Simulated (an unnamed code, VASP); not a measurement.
# AlPO4: VASP beside the unnamed code

One calculation is typed for both programs; each brings its own data sets and cutoff. How far apart do they land?

Program: the unnamed code. Level of theory: plane waves, with VASP 6.6.1 beside it; single point at LDA. Results are calculated unless marked as measured.

The database entry behind the starting cell is an old determination (1934), so it need not match the best structure at ambient conditions.

## (1) Starting point

Symmetry: I-4, No. 82, tetragonal system. Conventional cell: a = 4.850 Å, b = 4.850 Å, c = 6.600 Å, α = 90.00°, β = 90.00°, γ = 90.00°. P has 4 O at 1.82 Å nearest. Al has 4 O at 1.91 Å nearest. Nearest to O lie 1 P at 1.82 Å and 1 Al at 1.91 Å. Farther neighbours and most contacts between anions are not listed.

As a file:

```cif
data_structure
_symmetry_space_group_name_H-M 'I-4'
_symmetry_Int_Tables_number 82
_cell_length_a 4.8500
_cell_length_b 4.8500
_cell_length_c 6.6000
_cell_angle_alpha 90.000
_cell_angle_beta 90.000
_cell_angle_gamma 90.000
_cell_volume 155.25
loop_
_atom_site_label
_atom_site_type_symbol
_atom_site_symmetry_multiplicity
_atom_site_Wyckoff_symbol
_atom_site_fract_x
_atom_site_fract_y
_atom_site_fract_z
_atom_site_occupancy
P1 P 2 d 0.50000 0.00000 0.25000 1
Al1 Al 2 a 0.00000 0.00000 0.00000 1
O1 O 8 g 0.26200 0.75990 0.37000 1
```

## (2) the unnamed code: single point, LDA

The unnamed code runs on its default PAW (the set named soft_2) files.

With cell and atoms fixed, the geometry can't cause a difference; cores, projectors, grids and the points listed under the comparison can.

input.yaml

```yaml
crystal:
  lattice:
    - [-2.425, 2.425, 3.3]
    - [2.425, -2.425, 3.3]
    - [2.425, 2.425, -3.3]
  atoms:
    - { symbol: P, position: [0.25, 0.75, 0.5] }
    - { symbol: Al, position: [0.0, 0.0, 0.0] }
    - { symbol: O, position: [0.1299, 0.632, 0.0219] }
    - { symbol: O, position: [0.892, 0.8701, 0.5021] }
    - { symbol: O, position: [0.6101, 0.108, 0.9781] }
    - { symbol: O, position: [0.368, 0.3899, 0.4979] }
hamiltonian:
  xc: lda
  pseudopotentials: { kind: paw }
kpoints:
  mp_grid: { grid: [6, 6, 6] }
scf:
  occupations: { method: gaussian, width: 0.01 }
  n_extra_bands: 5
output:
  forces: true
  stress: true
  eigenvalues: true
```

Command:

```
> dft run input.yaml --threads 4 --pin off --max-ram 9216MiB --backend cpu --events-out ev --progress --plain --runs-dir out
```

Numbers of over 12 decimals in the logs are rounded to 6 here.

The log of the run:

```text
scf.n_extra_bands = 5 over 16 filled bands (N_el = 32.0): the run solves 21 bands
Engine: dft, aarch64-unknown-linux-gnu
Pseudopotentials: kind: paw
Pseudopotential: P, paw, valence charge 5, recommended cutoff 420 eV (normal), P.paw
Pseudopotential: Al, paw, valence charge 3, recommended cutoff 420 eV (normal), Al.paw
Pseudopotential: O, paw, valence charge 6, recommended cutoff 420 eV (normal), O.paw
Functional definition: SPW92
  exchange = slater_x
  correlation = pw_c
Crystal: 6 atoms, lattice volume = 77.624 Å³
Basis set: ecut = 420 eV, 1487 PW (Γ)
Bands: 21, of which v1, the nominal top of the filled ones, is band 16 counted from 1 (15 counted from 0)
Symmetry: 4 space group operations
Space group: I-4 (ITA 82), of the structure as read, at distance tolerance 4.3e-5 Å
k-points: 36 of 216 (time reversal used)
Non-local potential: P, projectors of the file, l = 0: 2, l = 1: 2, l = 2: 2
Non-local potential: Al, projectors of the file, l = 0: 2, l = 1: 2, l = 2: 1
Non-local potential: O, projectors of the file, l = 0: 2, l = 1: 2, l = 2: 1
PAW form: soft (Blöchl's): semilocal exchange-correlation on the pseudo side does not see the compensation charge
PAW frozen core: P, regenerated for the run's functional, and the local potential with it (the file was generated under x = pbe(κ = 0.804, μ = 0.219515), c = pbe(β = 0.066725))
PAW frozen core: Al, regenerated for the run's functional, and the local potential with it (the file was generated under x = pbe(κ = 0.804, μ = 0.219515), c = pbe(β = 0.066725))
PAW frozen core: O, regenerated for the run's functional, and the local potential with it (the file was generated under x = pbe(κ = 0.804, μ = 0.219515), c = pbe(β = 0.066725))
PAW one-centre angular grid: P, 110 points (default); XC on 64 Gauss nodes
PAW one-centre angular grid: Al, 110 points (default); XC on 64 Gauss nodes
PAW one-centre angular grid: O, 110 points (default); XC on 64 Gauss nodes
Initial density: superposition of atomic densities (neutral atoms: chi_scale 0, normalization atom), corrected by the library's trained network
Initial wavefunctions: pseudopotential atomic-orbital guess
Functional: x = slater, c = lda
SCF iter   1: F=—  HF=-3460.071665 eV  |F-HF|=—  |Δ(HF+E_count)|=         —  Δρ=1.38e-2  dr2=1.33e-1  ethr=1.77e-3  ⟨swp⟩=8.4  Hψ=4954  notcnv=0
preconditioner: auto → none  [insulator: Δε(μ)=2.243 eV  Ē_g=12.110 eV  σ=0.010 eV  W_gap=1.00  n_scr=14 (ndim 8)  ℏωp=23.8 eV  f_vac=0.026  D(μ)=0.00/eV (n_scr^D=0)  ε∞_Penn≈4.9]
SCF iter   2: F=—  HF=-3460.050952 eV  |F-HF|=—  |Δ(HF+E_count)|=   2.07e-2  Δρ=9.51e-3  dr2=5.86e-2  ethr=4.15e-4  ⟨swp⟩=3.4  Hψ=1862  notcnv=0  defer=36
SCF iter   3: F=—  HF=-3460.036135 eV  |F-HF|=—  |Δ(HF+E_count)|=   1.48e-2  Δρ=2.08e-3  dr2=1.84e-3  ethr=1.83e-4  ⟨swp⟩=2.9  Hψ=1337  notcnv=0  defer=36
SCF iter   4: F=—  HF=-3460.035648 eV  |F-HF|=—  |Δ(HF+E_count)|=   4.87e-4  Δρ=6.13e-4  dr2=1.30e-4  ethr=5.75e-6  ⟨swp⟩=3.2  Hψ=1477  notcnv=0  defer=36
SCF iter   5: F=—  HF=-3460.035611 eV  |F-HF|=—  |Δ(HF+E_count)|=   3.72e-5  Δρ=7.97e-5  dr2=1.55e-6  ethr=4.07e-7  ⟨swp⟩=2.5  Hψ=1332  notcnv=0  defer=36
SCF iter   6: F=—  HF=-3460.035612 eV  |F-HF|=—  |Δ(HF+E_count)|=   9.71e-7  Δρ=1.06e-5  dr2=3.74e-8  ethr=3.13e-10  ⟨swp⟩=11.2  Hψ=4156  notcnv=0
SCF iter   7: F=-3460.035612 eV  HF=-3460.035612 eV  |F-HF|=4.09e-10  |Δ(HF+E_count)|=   5.17e-9  Δρ=2.14e-6  dr2=1.54e-9  ethr=1.17e-10  ⟨swp⟩=2.1  Hψ=2718  notcnv=0
SCF 1 converged in 7 iterations: F = -3460.035612 eV  dr2 = 1.54e-9
  greatest PAW one-centre occupation: 0.867 electrons in one spin orbital (limit 2), on the O atom at site 5 (counted from 0), in its partial waves of l = 0
SCF converged after 7 iterations
Free energy (F): -3460.035612 eV
Harris-Foulkes:  -3460.035612 eV  (|F-HF|=4.09e-10)
Internal energy: -3460.035612 eV  (E = F + TS)
E sigma→0 (E₀):  -3460.035612 eV
Fermi energy:    3.419041 eV
--- Per-component energies (eV) ---
  E_band       = -123.807469
  E_kinetic    = 772.955929
  E_local      = -1662.204354  (includes V_loc(G=0)·N_el)
  E_nonlocal   = 237.638301
  E_hartree    = 568.824475
  E_xc         = -384.703817
  E_vxc        = -455.796599  (∫ρ·V_xc dr)
  E_paw        = -1566.684269  (= ΣΔE_a)
  E_vpaw       = -154.059565  (= ΣTr[D̂ρ^β])
  E_aug_tail   = 0.009590  (compensation charges beyond the density's cutoff)
  E_ewald      = -1426.432221
  E_core_change = 0.560754  (= ΣΔE_core)
  E_smearing   = -0.000000  (= −TS)
  E_closure    = 0.000000  (closes the sum)
  Σ components = -3460.035612   (vs F -3460.035612, Δ=0.00e0)
--- Forces (eV/Å), atoms counted from 1 ---
  atom   1  P     -0.00000000    -0.00000000     0.00000000
  atom   2  Al     0.00000000    -0.00000000     0.00000000
  atom   3  O      4.92492791     2.22880837    -1.25803847
  atom   4  O     -2.22880837     4.92492791     1.25803847
  atom   5  O     -4.92492791    -2.22880837    -1.25803847
  atom   6  O      2.22880837    -4.92492791     1.25803847
  max |Σ_I F_I| component: 2.22e-16 eV/Å
--- Stress (GPa, compression-positive) ---
      -42.734601      -0.000000      -0.000000
        0.000000     -42.734601      -0.000000
       -0.000000      -0.000000     -18.863927
  P = ⅓ Tr σ = -34.7777 GPa (-347.777 kbar)
--- Band table (eV; the first three rows and the last of 36) ---
  k-point 0: bands = [... 12 lower, 1.2222, 1.6822, 1.6822, 2.0779, 4.5807, 7.2380, 8.6258, 10.4255, ... 1 higher]
  k-point 1: bands = [... 12 lower, 1.2948, 1.4317, 1.6321, 1.9974, 5.1330, 7.2556, 8.7892, 10.1978, ... 1 higher]
  k-point 2: bands = [... 12 lower, 1.4052, 1.5944, 1.8707, 2.0270, 5.7618, 7.1432, 8.8708, 9.8289, ... 1 higher]
  k-point 35: bands = [... 12 lower, 0.6633, 1.8719, 2.1144, 2.1144, 6.3041, 7.5032, 7.8329, 7.8329, ... 1 higher]
```

The job ended after 2.4 s (4 threads of Arm Neoverse V1, shared host; peak memory 0.39 GiB).

The run ends at a pressure of -34.78 GPa, with forces up to 5.6 eV/Å.

## (3) VASP: single point, LDA

The same cell, functional (in two slightly different forms), mesh and smearing now go to VASP, with its own data sets and cutoff.

Lines of VASP's logs that name or quote its potential files are left out.

INCAR

```
SYSTEM = AlPO4
PREC = Accurate
ENCUT = 520
EDIFF = 1E-07
NELM = 100
ISMEAR = 0
SIGMA = 0.01
LREAL = .FALSE.
ALGO = Normal
GGA = CA
NBANDS = 22
LORBIT = 11
LWAVE = .FALSE.
LCHARG = .FALSE.
KPAR = 4
```

POSCAR

```
AlPO4
1.0
   -2.4250000000      2.4250000000      3.3000000000
    2.4250000000     -2.4250000000      3.3000000000
    2.4250000000      2.4250000000     -3.3000000000
P Al O
1 1 4
Direct
    0.2500000000      0.7500000000      0.5000000000
    0.0000000000      0.0000000000      0.0000000000
    0.1299000000      0.6320000000      0.0219000000
    0.8920000000      0.8701000000      0.5021000000
    0.6101000000      0.1080000000      0.9781000000
    0.3680000000      0.3899000000      0.4979000000
```

KPOINTS

```
Automatic mesh
0
Gamma
6 6 6
0 0 0
```

Potentials, in the order of the species: P, Al and O (PBE family, release 64).

Command:

```
> mpirun -np 4 vasp_std
```

The log of the run:

```text
[banner, memory and clock lines left out]
running    4 mpi-ranks, on    1 nodes
 distrk:  each k-point on    1 cores,    4 groups
 distr:  one band on    1 cores,    1 groups

 POSCAR found type information on POSCAR P AlO
 POSCAR found :  3 types and       6 ions
|                                                                             |
|               ----> ADVICE to this user running VASP <----                  |
|                                                                             |
|     You enforced a specific xc type in the INCAR file but a different       |
|     [... a line on the potential file left out ...]
|     I HOPE YOU KNOW WHAT YOU ARE DOING!                                     |
|                                                                             |

 LDA part: xc-table for (Slater(with rela. corr.)+CA(PZ))
 , standard interpolation
 POSCAR, INCAR and KPOINTS ok, starting setup
 FFT: planning ... GRIDC
 FFT: planning ... GRID_SOFT
 FFT: planning ... GRID
 WAVECAR not read
 entering main loop
       N       E                     dE             d eps       ncg     rms          rms(c)
DAV:   1     0.156658485212E+03    0.15666E+03   -0.16016E+04  1600   0.131E+03
DAV:   2    -0.374100957749E+02   -0.19407E+03   -0.18419E+03  2158   0.277E+02
DAV:   3    -0.480197670579E+02   -0.10610E+02   -0.10516E+02  1998   0.681E+01
DAV:   4    -0.481386689931E+02   -0.11890E+00   -0.11881E+00  1788   0.827E+00
DAV:   5    -0.481406173552E+02   -0.19484E-02   -0.19481E-02  1998   0.101E+00    0.136E+01
DAV:   6    -0.437353849946E+02    0.44052E+01   -0.17009E+01  1794   0.275E+01    0.655E+00
DAV:   7    -0.435631077211E+02    0.17228E+00   -0.13898E+00  1746   0.867E+00    0.296E+00
DAV:   8    -0.434891062207E+02    0.74002E-01   -0.16206E-01  1812   0.327E+00    0.686E-01
DAV:   9    -0.434827067363E+02    0.63995E-02   -0.12341E-02  1944   0.810E-01    0.162E-01
DAV:  10    -0.434827286715E+02   -0.21935E-04   -0.14851E-03  1782   0.274E-01    0.782E-02
DAV:  11    -0.434827523181E+02   -0.23647E-04   -0.93675E-05  1926   0.641E-02    0.384E-02
DAV:  12    -0.434827512003E+02    0.11178E-05   -0.29127E-05  1812   0.356E-02    0.414E-03
DAV:  13    -0.434827509626E+02    0.23771E-06   -0.21610E-06  1806   0.101E-02    0.315E-03
DAV:  14    -0.434827509460E+02    0.16511E-07   -0.15328E-07  1086   0.312E-03
   1 F= -.43482751E+02 E0= -.43482751E+02  d E =-.174590E-32
```

From OUTCAR (step 3):

```text
ion  position               nearest neighbor table
   1  0.250  0.750  0.500-   3 1.82   4 1.82   5 1.82   6 1.82   2 2.93   2 2.93   2 2.93   2 2.93

  LATTYP: Found a body centered tetragonal cell.
 ALAT       =     4.8500000000
 C/A-ratio  =     1.3608247423

 Subroutine GETGRP returns: Found  4 space group operations
 (whereof  4 operations were pure point group operations)

The static configuration has the point symmetry S_4 .

 Found     36 irreducible k-points:

   k-points           NKPTS =     36   k-points in BZ     NKDIM =     36   number of bands    NBANDS=     22

   dimension x,y,z NGX =    36 NGY =   36 NGZ =   36
   dimension x,y,z NGXF=    72 NGYF=   72 NGZF=   72

   ENCUT  =  520.0 eV  38.22 Ry    6.18 a.u.   8.85  8.85  8.85*2*pi/ulx,y,z

   NELECT =      32.0000    total number of electrons

 k-points in reciprocal lattice and weights: Automatic mesh
   0.00000000  0.00000000  0.00000000       0.005
   0.16666667  0.00000000  0.00000000       0.037
   0.33333333  0.00000000 -0.00000000       0.037
   0.50000000  0.00000000 -0.00000000       0.019
   0.16666667  0.16666667 -0.00000000       0.037
   0.33333333  0.16666667  0.00000000       0.037
  -0.16666667 -0.33333333  0.00000000       0.037
   0.50000000  0.16666667 -0.00000000       0.037
  -0.16666667  0.50000000 -0.00000000       0.037
[...]
-0.33333333 -0.33333333  0.33333333       0.009
   0.50000000  0.50000000  0.50000000       0.005

 average (electrostatic) potential at core
       1 -88.4930       2 -76.8502       3 -72.5161       4 -72.5161       5 -72.5161
       6 -72.5161

 E-fermi :   0.9089

 k-point     1 :       0.0000    0.0000    0.0000
  band No.  band energies     occupation
    ...
     12      -0.6281      2.00000
     13      -0.2085      2.00000
     14       0.2577      2.00000
     15       0.2577      2.00000
     16       0.6505      2.00000
     17       3.1188      0.00000
     18       5.7951      0.00000
     19       7.1968      0.00000
     20       8.9966      0.00000
     21       8.9966      0.00000
    ...

 k-point     2 :       0.1667    0.0000    0.0000
  band No.  band energies     occupation
    ...
     12      -0.5087      2.00000
     13      -0.1999      2.00000
     14      -0.0515      2.00000
     15       0.2489      2.00000
     16       0.5623      2.00000
     17       3.5606      0.00000
     18       5.8767      0.00000
     19       7.3525      0.00000
     20       8.7422      0.00000
     21       8.7709      0.00000
    ...

 k-point     3 :       0.3333    0.0000   -0.0000
  band No.  band energies     occupation
    ...
     12      -0.4447      2.00000
     13      -0.2488      2.00000
     14       0.0673      2.00000
     15       0.3888      2.00000
     16       0.5971      2.00000
     17       4.1989      0.00000
     18       5.9765      0.00000
     19       7.5126      0.00000
     20       8.2167      0.00000
     21       8.5880      0.00000
    ...

  Total      -20.2185500    -20.2185500     -8.9713388      0.0000000      0.0000000      0.0000000
  in kB     -417.3142077   -417.3142077   -185.1699141      0.0000000      0.0000000      0.0000000
  external PRESSURE =    -339.9327765 kB  Pullay stress =       0.0000000 kB

  energy-cutoff  :      520.00
  volume of cell :       77.62
      direct lattice vectors                 reciprocal lattice vectors
    -2.425000000  2.425000000  3.300000000     0.000000000  0.206185567  0.151515152
     2.425000000 -2.425000000  3.300000000     0.206185567  0.000000000  0.151515152
     2.425000000  2.425000000 -3.300000000     0.206185567  0.206185567  0.000000000

 POSITION                                       TOTAL-FORCE (eV/Angst)
 -----------------------------------------------------------------------------------
      2.42500      0.00000      1.65000        -0.000000     -0.000000     -0.000000
      0.00000      0.00000      0.00000        -0.000000     -0.000000     -0.000000
      1.27070     -1.16448      2.44200         4.819718      2.189502     -1.235634
      1.16448      1.27070      4.15800        -2.189502      4.819718      1.235634
      1.15430      3.58949     -0.85800        -4.819718     -2.189502     -1.235634
      1.26051      1.15430      0.85800         2.189502     -4.819718      1.235634
 -----------------------------------------------------------------------------------
    total drift:                               -0.000000     -0.000001     -0.000001

  FREE ENERGIE OF THE ION-ELECTRON SYSTEM (eV)
  ---------------------------------------------------
  free  energy   TOTEN  =       -43.4827509460 eV

  energy  without entropy=      -43.4827509460  energy(sigma->0) =      -43.48275095

 total charge
# of ion       s       p       d       tot
------------------------------------------
    1        0.944   1.122   0.000   2.066
    2        0.320   0.340   0.000   0.659
    3        1.573   3.325   0.000   4.898
    4        1.573   3.325   0.000   4.898
    5        1.573   3.325   0.000   4.898
    6        1.573   3.325   0.000   4.898
--------------------------------------------------
tot          7.554  14.761   0.000  22.315

[... 3 further parts left out ...]
```

The run ends at a pressure of -33.99 GPa, with forces up to 5.4 eV/Å.

## (4) Differences

Known differences besides the PAW data sets themselves: the two LDA forms differ slightly; the cutoff is 420 eV in the unnamed code and 520 eV in VASP; the unnamed code makes its cores anew for this functional, VASP keeps those of its PBE data sets. Total energies have different zeros and are not compared.

The two programs side by side:

```
              quantity  unnamed   VASP  difference
        pressure (GPa)  -34.78  -33.99       -0.78
gap on the k mesh (eV)   2.323   2.291      +0.032
```

Forces (eV/Å; atoms numbered as in POSCAR):

```
atom         unnamed x, y, z            VASP x, y, z
  P1     0.000, 0.000, 0.000     0.000, 0.000, 0.000
 Al2     0.000, 0.000, 0.000     0.000, 0.000, 0.000
  O3    4.925, 2.229, -1.258    4.820, 2.190, -1.236
  O4    -2.229, 4.925, 1.258    -2.190, 4.820, 1.236
  O5  -4.925, -2.229, -1.258  -4.820, -2.190, -1.236
  O6    2.229, -4.925, 1.258    2.190, -4.820, 1.236
```

The forces differ by 54 meV/Å r.m.s., which is 2.1 % of the r.m.s. force of 2.56 eV/Å (both taken over all components). The unnamed code's pressure holds a Pulay correction of 0.89 GPa; VASP's holds none.

## (5) What moves the difference

An all-electron run, which needs no data sets, serves as referee.

```
                              run  r.m.s. force difference (% of the r.m.s. force)
                         as above                                              2.1
The unnamed code's all-electron LAPW method                                              1.9
```

The further unnamed-code run took 35 s on 4 threads of Arm Neoverse V1, shared host.

## (6) Results

| Property | Result |
| --- | --- |
| r.m.s. force difference (single point, LDA) | 2.1 % of the r.m.s. force |
| difference in pressure (single point, LDA) | -0.78 GPa |

In words: The difference in pressure is -0.78 GPa (single point, LDA), within the 1 GPa picked in this series as the mark of a large difference. For single point, LDA: no further run halves the r.m.s. force difference; only the unnamed code's side was varied. The all-electron run, which needs no data set, lies 1.9 % of the r.m.s. force from VASP, against 2.1 for the unnamed code's PAW result. How closely two codes agree says nothing of how well the functional describes the real material.

[Lines on the potential files, build, host, timing and source positions are cut from VASP's logs without a mark.]

[Logs are printed without paths, hosts, clocks, repeated set-up lines and the standing remarks that a program may print on its own settings, such as how far it seeks lower states.]

[Hosts, paths, dates, database ids (printed as entryN), source tags and the programs' standing remarks are cut or masked in the printed files.]
